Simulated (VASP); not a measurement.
# AlSi16C15 (a cell with a defect) in VASP: a series of runs

Runs on AlSi16C15 (a cell with a defect). Level: PBE. Tasks: single point.

All numbers are computed with VASP 6.6.1; they aren't measurements. Logs are shortened: lines on timing, memory, paths and dates and some standing lists are left out, and cuts for length are marked.

## 1. The cell of the first run

The cell holds a defect, 32 atoms: a = 7.586 Å, b = 7.586 Å, c = 7.586 Å, α = 109.47°, β = 109.47°, γ = 109.47°.

## 2. Single point, PBE

Input file INCAR:

```
SYSTEM = AlSi16C15
PREC = Accurate
ENCUT = 520
EDIFF = 1E-6
ISMEAR = -1
SIGMA = 0.01
LREAL = Auto
LASPH = .TRUE.
NELM = 120
ALGO = Normal
ISIF = 2
LWAVE = .FALSE.
LCHARG = .FALSE.
GGA = PE
NELECT = 126.0
NBANDS = 86
GGA_COMPAT = .FALSE.
```

Input file KPOINTS:

```
Automatic mesh
0
Gamma
  1 1 1
  0.25 0.25 0.25
```

Input file POSCAR:

```
AlSi16C15
1.0
   -4.3797050000      4.3797050000     -4.3797050000
    4.3797050000      4.3797050000      4.3797050000
    4.3797050000     -4.3797050000     -4.3797050000
Si C Al
16 15 1
Direct
    0.0007000486      0.0034492643      0.7504750867
   -0.0019704633      0.2494712059      0.5017465241
   -0.0052196090      0.5048058792      0.2495533992
    0.0040064421      0.7544972932      0.0090496378
    0.2444694750     -0.0050572811      0.4899635606
    0.2071436139      0.2596357124      0.2495460350
    0.2467484381      0.4962418809     -0.0027511988
    0.2529653261      0.7511687249      0.7504742946
    0.5090793028     -0.0424256356      0.2494875129
    0.4896435455      0.2401535268     -0.0524675289
    0.4997390742      0.5024927245      0.7485588481
    0.4990233872      0.7485604134      0.5017972582
    0.7457886897     -0.0027857095     -0.0027389627
    0.7519793423      0.2502174387      0.7485021971
    0.7916007910      0.5421675197      0.5514984666
    0.7543187052      0.7452577651      0.2495334746
   -0.0072860551     -0.0039703081     -0.0048754689
   -0.0006256881      0.2498274392      0.7494861306
    0.0060726763      0.5021624544      0.5023576304
   -0.0006041552      0.7498919522      0.2495448745
    0.2377588269     -0.0117618413      0.7295813251
    0.2470637647      0.2504083869      0.5039119028
    0.2410727374      0.5114638509      0.2495362630
    0.2454931791      0.7430789107     -0.0049224844
    0.4999171320     -0.0024539634      0.5039231771
    0.4988407454      0.5037233212     -0.0033220681
    0.4993711516      0.7498567483      0.7495251807
    0.7610117530     -0.0084846031      0.2495131304
    0.7532362442      0.2493337080     -0.0033309770
    0.7576956776      0.5081932823      0.7694238160
    0.7517378746      0.7566571260      0.5024192945
    0.4994920570      0.2498613353      0.2495313981
```

Potentials or basis: VASP PAW PBE potentials, release 64 (Si, C, Al).

Started as:

```console
> cat potpaw_PBE.64/Si/POTCAR potpaw_PBE.64/C/POTCAR potpaw_PBE.64/Al/POTCAR > POTCAR
> mpirun -np 1 vasp_std > vasp.out
```

OUTCAR:

```text
SYSTEM = AlSi16C15
   PREC = Accurate
   ENCUT = 520
   EDIFF = 1E-6
   ISMEAR = -1
   LREAL = Auto
   LASPH = .TRUE.
   NELM = 120
   ISIF = 2
   GGA = PE
   NELECT = 126.0

 ion  position               nearest neighbor table
   1  0.001  0.003  0.750-  18 1.87  31 1.88  21 1.89  17 1.90  15 2.87  10 3.05   7 3.05   2 3.06
                            14 3.07  16 3.10  12 3.11  13 3.11   6 3.11   5 3.12   8 3.13   4 3.14
   2  0.998  0.249  0.502-  18 1.88  22 1.88  28 1.89  19 1.90   6 2.87   9 3.05  14 3.05   1 3.06
                             7 3.07   5 3.10   8 3.11  11 3.11  15 3.11  16 3.12  13 3.12   3 3.14
   3  0.995  0.505  0.250-  20 1.85  23 1.85  19 1.90  29 1.90   6 2.84  16 2.98   5 3.04   4 3.04
                             8 3.10  14 3.10  12 3.12   7 3.12   2 3.14  13 3.14  15 3.15
   4  0.004  0.754  0.009-  20 1.85  30 1.85  17 1.90  24 1.90  15 2.84   5 2.98  16 3.04   3 3.04
                            13 3.10   7 3.10  11 3.12  14 3.12   1 3.14   8 3.14   9 3.15
   5  0.244  0.995  0.490-  20 1.85  21 1.85  25 1.90  22 1.90  10 2.84   4 2.98   3 3.04  16 3.04
                            12 3.10   2 3.10   1 3.12   8 3.12  14 3.14  11 3.14   9 3.15   6 3.15
   6  0.207  0.260  0.250-  23 1.84  22 1.88  17 1.88  32 2.24   3 2.84   2 2.87  13 2.87   7 3.05
                            12 3.05  11 3.11   1 3.11   5 3.15
   7  0.247  0.496  0.997-  18 1.88  24 1.88  23 1.89  26 1.90   9 2.87   6 3.05   1 3.05  14 3.06
                             2 3.07   4 3.10  11 3.11   8 3.11  10 3.11   3 3.12  12 3.13  16 3.14
   8  0.253  0.751  0.750-  27 1.87  19 1.88  21 1.89  24 1.90  15 2.87  10 3.05  13 3.05  12 3.06
                            11 3.07   3 3.10   2 3.11   7 3.11   9 3.11   5 3.12   1 3.13   4 3.14
   9  0.509  0.958  0.249-  28 1.84  24 1.88  25 1.88  32 2.24  16 2.84  12 2.87   7 2.87  13 3.05
                             2 3.05   8 3.11  14 3.11   4 3.15   5 3.15
  10  0.490  0.240  0.948-  21 1.84  26 1.88  29 1.88  32 2.24   5 2.84  11 2.87  14 2.87   1 3.05
                             8 3.05   7 3.11  13 3.11  16 3.15
  11  0.500  0.502  0.749-  27 1.87  26 1.88  30 1.89  22 1.90  10 2.87  15 3.05  12 3.05  13 3.06
                             8 3.07  16 3.10   7 3.11   2 3.11   6 3.11   4 3.12  14 3.12   5 3.14
  12  0.499  0.749  0.502-  27 1.88  25 1.88  23 1.89  31 1.90   9 2.87   6 3.05  11 3.05   8 3.06
                            13 3.07   5 3.10  14 3.11   1 3.11  15 3.11   3 3.12   7 3.13  16 3.14
  13  0.746  0.997  0.997-  27 1.88  17 1.88  28 1.89  29 1.90   6 2.87   9 3.05   8 3.05  11 3.06
                            12 3.07   4 3.10   1 3.11  14 3.11  10 3.11  16 3.12   2 3.12   3 3.14
  14  0.752  0.250  0.749-  18 1.88  29 1.88  30 1.89  25 1.90  10 2.87  15 3.05   2 3.05   7 3.06
                             1 3.07   3 3.10  12 3.11  13 3.11   9 3.11   4 3.12  11 3.12   5 3.14
  15  0.792  0.542  0.551-  30 1.84  31 1.88  19 1.88  32 2.24   4 2.84   1 2.87   8 2.87  11 3.05
                            14 3.05  12 3.11   2 3.11  16 3.15   3 3.15
  16  0.754  0.745  0.250-  20 1.85  28 1.85  31 1.90  26 1.90   9 2.84   3 2.98   5 3.04   4 3.04
                             1 3.10  11 3.10   2 3.12  13 3.12  12 3.14   7 3.14  15 3.15  10 3.15
  17  0.993  0.996  0.995-   6 1.88  13 1.88   1 1.90   4 1.90
  18  0.999  0.250  0.749-   1 1.87   2 1.88   7 1.88  14 1.88
  19  0.006  0.502  0.502-  15 1.88   8 1.88   2 1.90   3 1.90
  20  0.999  0.750  0.250-   5 1.85  16 1.85   3 1.85   4 1.85
  21  0.238  0.988  0.730-  10 1.84   5 1.85   1 1.89   8 1.89
  22  0.247  0.250  0.504-   6 1.88   2 1.88  11 1.90   5 1.90
[... 8 lines left out ...]
  31  0.752  0.757  0.502-  15 1.88   1 1.88  12 1.90  16 1.90
  32  0.499  0.250  0.250-  15 2.24   9 2.24  10 2.24   6 2.24

  LATTYP: Found a body centered cubic cell.
 ALAT       =     8.7594100000

  Lattice vectors:

 A1 = (  -4.3797050000,   4.3797050000,  -4.3797050000)
 A2 = (   4.3797050000,   4.3797050000,   4.3797050000)
 A3 = (   4.3797050000,  -4.3797050000,  -4.3797050000)

Analysis of symmetry for initial positions (statically):
=====================================================================
 Subroutine PRICEL returns:
 Original cell was already a primitive cell.

 Routine SETGRP: Setting up the symmetry group for a
 body centered cubic supercell.

 Subroutine GETGRP returns: Found  1 space group operations
 (whereof  1 operations were pure point group operations)
 out of a pool of 48 trial point group operations.

The static configuration has the point symmetry C_1 .

Analysis of symmetry for dynamics (positions and initial velocities):
=====================================================================
 Subroutine PRICEL returns:
 Original cell was already a primitive cell.

 Routine SETGRP: Setting up the symmetry group for a
 body centered cubic supercell.

 Subroutine GETGRP returns: Found  1 space group operations
 (whereof  1 operations were pure point group operations)
 out of a pool of 48 trial point group operations.

The dynamic configuration has the point symmetry C_1 .

[... 98 lines left out ...]
     0.000000000  0.114162940 -0.114162940     1.000000000  0.000000000  0.000000000
     0.114162940  0.114162940  0.000000000     0.000000000  1.000000000  0.000000000
     0.114162940  0.000000000 -0.114162940     0.000000000  0.000000000  1.000000000

  Length of vectors
     0.161450778  0.161450778  0.161450778

  Shift w.r.t. Gamma in fractional coordinates (k-lattice)
     0.250000000  0.250000000  0.250000000

 Subroutine IBZKPT returns following result:
 ===========================================

 Found      1 irreducible k-points:

 Following reciprocal coordinates:
            Coordinates               Weight
  0.250000  0.250000  0.250000      2.000000
   k-points           NKPTS =      1   k-points in BZ     NKDIM =      1   number of bands    NBANDS=     86
   number of dos      NEDOS =    301   number of ions     NIONS =     32
   total plane-waves  NPLWV = 175616
   dimension x,y,z NGX =    56 NGY =   56 NGZ =   56
   dimension x,y,z NGXF=   112 NGYF=  112 NGZF=  112
   ions per type =              16  15   1
   NGX,Y,Z   is equivalent  to a cutoff of  12.27, 12.27, 12.27 a.u.
   NGXF,Y,Z  is equivalent  to a cutoff of  24.55, 24.55, 24.55 a.u.
 SYSTEM =  AlSi16C15
   PREC   = accura    normal or accurate (medium, high low for compatibility)
   ISTART =      0    job   : 0-new  1-cont  2-samecut
   ICHARG =      2    charge: 1-file 2-atom 10-const
   ISPIN  =      1    spin polarized calculation?
   LNONCOLLINEAR =      F non collinear calculations
   LSORBIT =      F    spin-orbit coupling
   LASPH  =      T    aspherical Exc in radial PAW
   ENCUT  =  520.0 eV  38.22 Ry    6.18 a.u.  14.10 14.10 14.10*2*pi/ulx,y,z
   NELM   =    120;   NELMIN=  2; NELMDL= -5     # of ELM steps
   EDIFF  = 0.1E-05   stopping-criterion for ELM
   LREAL  =      T    real-space projection
   EDIFFG = 0.1E-04   stopping-criterion for IOM
   NSW    =      0    number of steps for IOM
   IBRION =     -1    ionic relax: 0-MD 1-quasi-New 2-CG
   NFREE  =      0    steps in history (QN), initial steepest desc. (CG)
   ISIF   =      2    stress and relaxation
   ISYM   =      2    0-nonsym 1-usesym 2-fastsym
   POTIM  = 0.5000    time-step for ionic-motion
   TEBEG  =    0.0;   TEEND  =   0.0 temperature during run
   PSTRESS=    0.0 pullay stress
   NELECT =     126.0000    total number of electrons
   NUPDOWN=      -1.0000    fix difference up-down
   EMIN   =  10.00;   EMAX   =-10.00  energy-range for DOS
   EFERMI =   0.00;   METHOD = LEGACY
   ISMEAR =    -1;   SIGMA  =   0.01  broadening in eV -4-tet -1-fermi 0-gaus
   EFERMI_NEDOS =   21; number of points for ismear=-14 and -15
   IALGO  =     38    algorithm
   IMIX   =      4    mixing-type and parameters
     AMIX     =   0.40;   BMIX     =  1.00
     AMIX_MAG =   1.60;   BMIX_MAG =  1.00
  volume/ion in A,a.u.               =      10.50        70.87
  Fermi-wavevector in a.u.,A,eV,Ry     =   1.180502  2.230826 18.960883  1.393586
  Thomas-Fermi vector in A             =   2.316793
   LORBIT       =      0    0 simple, 1 ext, 2 COOP (PROOUT), +10 PAW based schemes
   GGA     = PE    functional components
   LHFCALC =     F    Hartree Fock is set to
   AEXX    =    0.0000 exact exchange contribution
   IVDW    =     0    specifies the selected vdW correction
   LEPSILON=     F    determine dielectric tensor
   LRPA    =     F    only Hartree local field effects (RPA)
 non-spin polarized calculation
  energy-cutoff  :      520.00
  volume of cell :      336.04
 maximum number of plane-waves:      9024
 NGX is ok and might be reduce to    56
   NGX = 29   NGY = 29   NGZ = 29

 number of electron     125.9999997 magnetization

 Free energy of the ion-electron system (eV)
  ---------------------------------------------------
  ext. energy  EPLUGINS =         0.00000000
  ---------------------------------------------------
  free energy    TOTEN  =      -235.47584409 eV

  energy without entropy =     -235.47549504  energy(sigma->0) =     -235.47566957

 E-fermi :   9.3271     XC(G=0): -11.2978

 val. band max:        9.2520884376   @ k =   0.2500   0.2500   0.2500
 cond. band min:       9.3955652261   @ k =   0.2500   0.2500   0.2500
 fundamental gap:      0.1434767886
 Fermi energy:         9.3271322130

 k-point     1 :       0.2500    0.2500    0.2500
  band No.  band energies     occupation
      1      -6.1258      2.00000
      2      -6.1003      2.00000
      3      -6.0999      2.00000
      4      -5.6119      2.00000
      5      -3.4517      2.00000
      6      -3.4471      2.00000
[... 67 lines left out ...]
     74      12.0865      0.00000
     75      12.1685      0.00000
 [bands above 75 left out]

------------------------ aborting loop because EDIFF is reached ----------------------------------------

  FORCE on cell =-STRESS in cart. coord.  units (eV):
  Direction    XX          YY          ZZ          XY          YZ          ZX
  --------------------------------------------------------------------------------------
  -------------------------------------------------------------------------------------
  Total       15.9973812      5.9829099     15.9912142      0.0441398      0.0262530     -0.0031771
  in kB       76.2719602     28.5251856     76.2425571      0.2104486      0.1251687     -0.0151475
  external PRESSURE =      60.3465677 kB  Pullay stress =       0.0000000 kB

 VOLUME and BASIS-vectors are now :
 -----------------------------------------------------------------------------
  energy-cutoff  :      520.00
  volume of cell :      336.04
      direct lattice vectors                 reciprocal lattice vectors
    -4.379705000  4.379705000 -4.379705000     0.000000000  0.114162940 -0.114162940
     4.379705000  4.379705000  4.379705000     0.114162940  0.114162940  0.000000000
     4.379705000 -4.379705000 -4.379705000     0.114162940  0.000000000 -0.114162940

 POSITION                                       TOTAL-FORCE (eV/Angst)
 -----------------------------------------------------------------------------------
      3.29890     -3.26869     -3.27482        -0.006145      0.000172     -0.003327
     -1.08096      3.26618     -5.47597        -0.002147      0.004061      0.000794
     -1.05297      5.47478     -3.23891         0.000030      0.003295      0.006591
      3.32656      3.28239      3.24729        -0.000493     -0.004665     -0.007068
      5.43275      3.28236      1.14096         0.001151     -0.004369     -0.000095
      1.32284      0.95142     -0.86304        -0.017674      0.000759     -0.012405
[... 24 lines left out ...]
      2.22199      4.40588     -2.17890        -0.013832     -0.010150      0.000123
     -0.00044      2.18907     -2.18618         0.003449     -0.005817     -0.002964
 -----------------------------------------------------------------------------------
    total drift:                                0.001555     -0.011162      0.007418

  FREE ENERGIE OF THE ION-ELECTRON SYSTEM (eV)
  ---------------------------------------------------
  free  energy   TOTEN  =      -235.4758440909 eV

  energy  without entropy=     -235.4754950413  energy(sigma->0) =     -235.47566957
```

It used 78 s of CPU time on 1 thread of Intel(R) Xeon(R) Processor (Emerald Rapids) (shared host).

Results:

* Free energy: -235.4758 eV
* Largest force: 0.022 eV/Å

Forces on the atoms (eV/Å):
```
Si  -0.006  0.000 -0.003
Si  -0.002  0.004  0.001
Si   0.000  0.003  0.007
Si   0.000 -0.005 -0.007
Si   0.001 -0.004  0.000
Si  -0.018  0.001 -0.012
Si   0.005  0.005  0.003
Si   0.003 -0.008  0.007
Si   0.009  0.001  0.011
Si   0.006 -0.001 -0.006
Si   0.000 -0.001 -0.007
Si  -0.001  0.008  0.004
Si   0.002  0.007 -0.003
Si   0.010 -0.004 -0.005
Si  -0.011  0.002  0.009
Si  -0.001  0.001 -0.003
C    0.003  0.005 -0.012
C    0.004 -0.001  0.007
C    0.001 -0.008  0.011
C   -0.007 -0.001  0.008
C    0.000 -0.003 -0.001
C   -0.014  0.011 -0.006
C    0.001  0.008  0.003
C    0.012  0.005 -0.004
C   -0.003  0.007  0.010
C    0.002 -0.003 -0.012
C   -0.002  0.000  0.006
C    0.001  0.002  0.004
C    0.011 -0.006 -0.003
C    0.004 -0.007 -0.003
C   -0.014 -0.010  0.000
Al   0.003 -0.006 -0.003
```

Levels at points of the mesh, in eV from the Fermi level:
```
           k point  band 60  band 61  band 62  band 63  band 64  band 65  band 66  band 67
(0.25, 0.25, 0.25)    -1.85    -1.85    -0.08    -0.08     0.07     2.00     2.01     2.01
```

Caveat: the k points lie up to 1.01 Å⁻¹ apart, too coarse for converged energies, forces and pressures; the cell carries a net charge on a neutralising background, which shifts energy and pressure; the cell is charged against a uniform background, so pressure and absolute levels hang on convention.

## 3. Single point, PBE, collinear spin

Input file INCAR:

```
SYSTEM = AlSi16C15
ALGO = Normal ; EDIFF = 1E-6
ENCUT = 520 ; GGA = PE
GGA_COMPAT = .FALSE. ; ISIF = 2
ISMEAR = -1 ; ISPIN = 2
LASPH = .TRUE. ; LCHARG = .FALSE.
LORBIT = 11 ; LREAL = Auto
LWAVE = .FALSE. ; MAGMOM = 0 0 0 0 0 0.05 -0.01 0 -0.01 0.05 0 -0.01 0 0 0.05 -0.01 0.06 0.02 0.06 0.03 0.06 0.06 0.04 -0.01 -0.01 0.02 0.02 -0.01 0.06 0.06 0.02 0.13
NBANDS = 90 ; NELM = 200
NUPDOWN = 1.0 ; PREC = Accurate
SIGMA = 0.01
```

Input file KPOINTS:

```
k-points
0
G
  1 1 1
  0 0 0
```

Input file POSCAR:

```
AlSi16C15
1.0
   -4.3797049987      4.3797049987     -4.3797049987
    4.3797049987      4.3797049987      4.3797049987
    4.3797049987     -4.3797049987     -4.3797049987
Si C Al
16 15 1
Direct
    0.0024127860      0.0059645377      0.7505240036
   -0.0029111998      0.2503896687      0.5020929853
   -0.0028643370      0.5029534037      0.2495900132
    0.0024828049      0.7514163251      0.0051241866
    0.2470063979     -0.0041077475      0.4941989231
    0.2073093776      0.2507661472      0.2498232476
    0.2469215306      0.4950265361     -0.0049773767
    0.2544778522      0.7528765678      0.7520596174
    0.4962405788     -0.0431106080      0.2495696669
    0.4961369922      0.2503899069     -0.0440274660
    0.5014995106      0.5050657345      0.7488648752
    0.5014844005      0.7496993289      0.5042023998
    0.7447928939     -0.0019100116     -0.0027164031
    0.7521382482      0.2503995928      0.7471839758
    0.7895026823      0.5441196728      0.5432771072
    0.7521891006      0.7480792582      0.2496110809
   -0.0080051272     -0.0046509413     -0.0055128474
    0.0002313546      0.2504298811      0.7490293506
    0.0117923386      0.5056311804      0.5048049047
    0.0003129924      0.7499205733      0.2496350039
    0.2411091496     -0.0078310555      0.7342558903
    0.2470403301      0.2504897248      0.5050155036
    0.2469497433      0.5058677017      0.2496271019
    0.2410673129      0.7351012535     -0.0087002869
    0.4993863559     -0.0065852239      0.5079031449
    0.4993740113      0.5087246312     -0.0074451288
    0.5008012601      0.7510631395      0.7502446116
    0.7569310310     -0.0048890118      0.2496428787
    0.7568456752      0.2504476712     -0.0056702459
    0.7564309422      0.5075645463      0.7649844731
    0.7564163505      0.7658327760      0.5067090859
    0.5073775426      0.2502319634      0.2494421571
```

Potentials or basis: VASP PAW PBE potentials, release 64 (Si, C, Al).

Started as:

```console
> cat potpaw_PBE.64/Si/POTCAR potpaw_PBE.64/C/POTCAR potpaw_PBE.64/Al/POTCAR > POTCAR
> mpirun -np 1 vasp_gam > vasp.out
```

Run time: 3.8 min. Hardware: 1 thread of Intel Xeon (Emerald Rapids), shared host; peak memory 0.55 GiB.

It converged, with:

```
Free energy                                           : -224.4624 eV
Pressure                                              : 12.5 GPa
Largest force                                         : 2.065 eV/Å
Net moment                                            : 1.00 μB per cell
Site moments                                          : Si -0.00, +0.01, +0.00, +0.08, -0.01 (each value once); C +0.06, +0.02, +0.05, +0.03, -0.01 (each value once); Al +0.12 μB
Valence electrons inside the program's atomic spheres : Si 1.69, 1.67, 1.68, 1.74, 1.78, 1.75 (each value once); C 2.54, 2.59, 2.56 (each value once); Al 1.09
```

Forces on the atoms (eV/Å):
```
Si  -0.100 -0.385 -0.656
Si  -0.494  0.375  0.644
Si  -0.434 -0.572 -0.445
Si  -0.199  1.022  0.221
Si   0.217  1.027 -0.192
Si   0.637 -0.553  0.645
Si   0.483  0.326 -0.539
Si   0.632 -0.358  0.173
Si  -1.205 -1.045 -1.221
Si  -0.878  1.590  0.982
Si  -0.651 -0.374 -0.089
Si  -0.534  0.317  0.475
Si   0.623  0.361 -0.495
Si   0.174 -0.349  0.654
Si   0.957  1.587 -0.894
Si   0.419 -0.470  0.417
C   -0.277  0.213 -0.220
C   -0.024 -0.003  0.029
C   -0.138 -0.507  0.518
C   -0.030 -0.173 -0.025
C    0.750 -0.442 -0.727
C   -0.232  0.230 -0.276
C   -0.347  0.325 -0.357
C    0.348  0.184  0.547
C    0.548  0.191  0.354
C    0.283 -0.684 -0.564
C    0.023  0.002 -0.025
C    0.211  0.430  0.214
C    0.531 -0.517 -0.145
C   -0.725 -0.440  0.741
C   -0.557 -0.679  0.283
Al  -0.010 -0.628 -0.026
```

Stress tensor (GPa, compression positive):
```
12.29  1.39 -0.51
 1.39 12.86  1.44
-0.51  1.44 12.29
```

Caveat: the k points lie up to 1.01 Å⁻¹ apart, too coarse for converged energies, forces and pressures; the total moment is fixed, so each spin has its own Fermi level and the state may be an excited one.
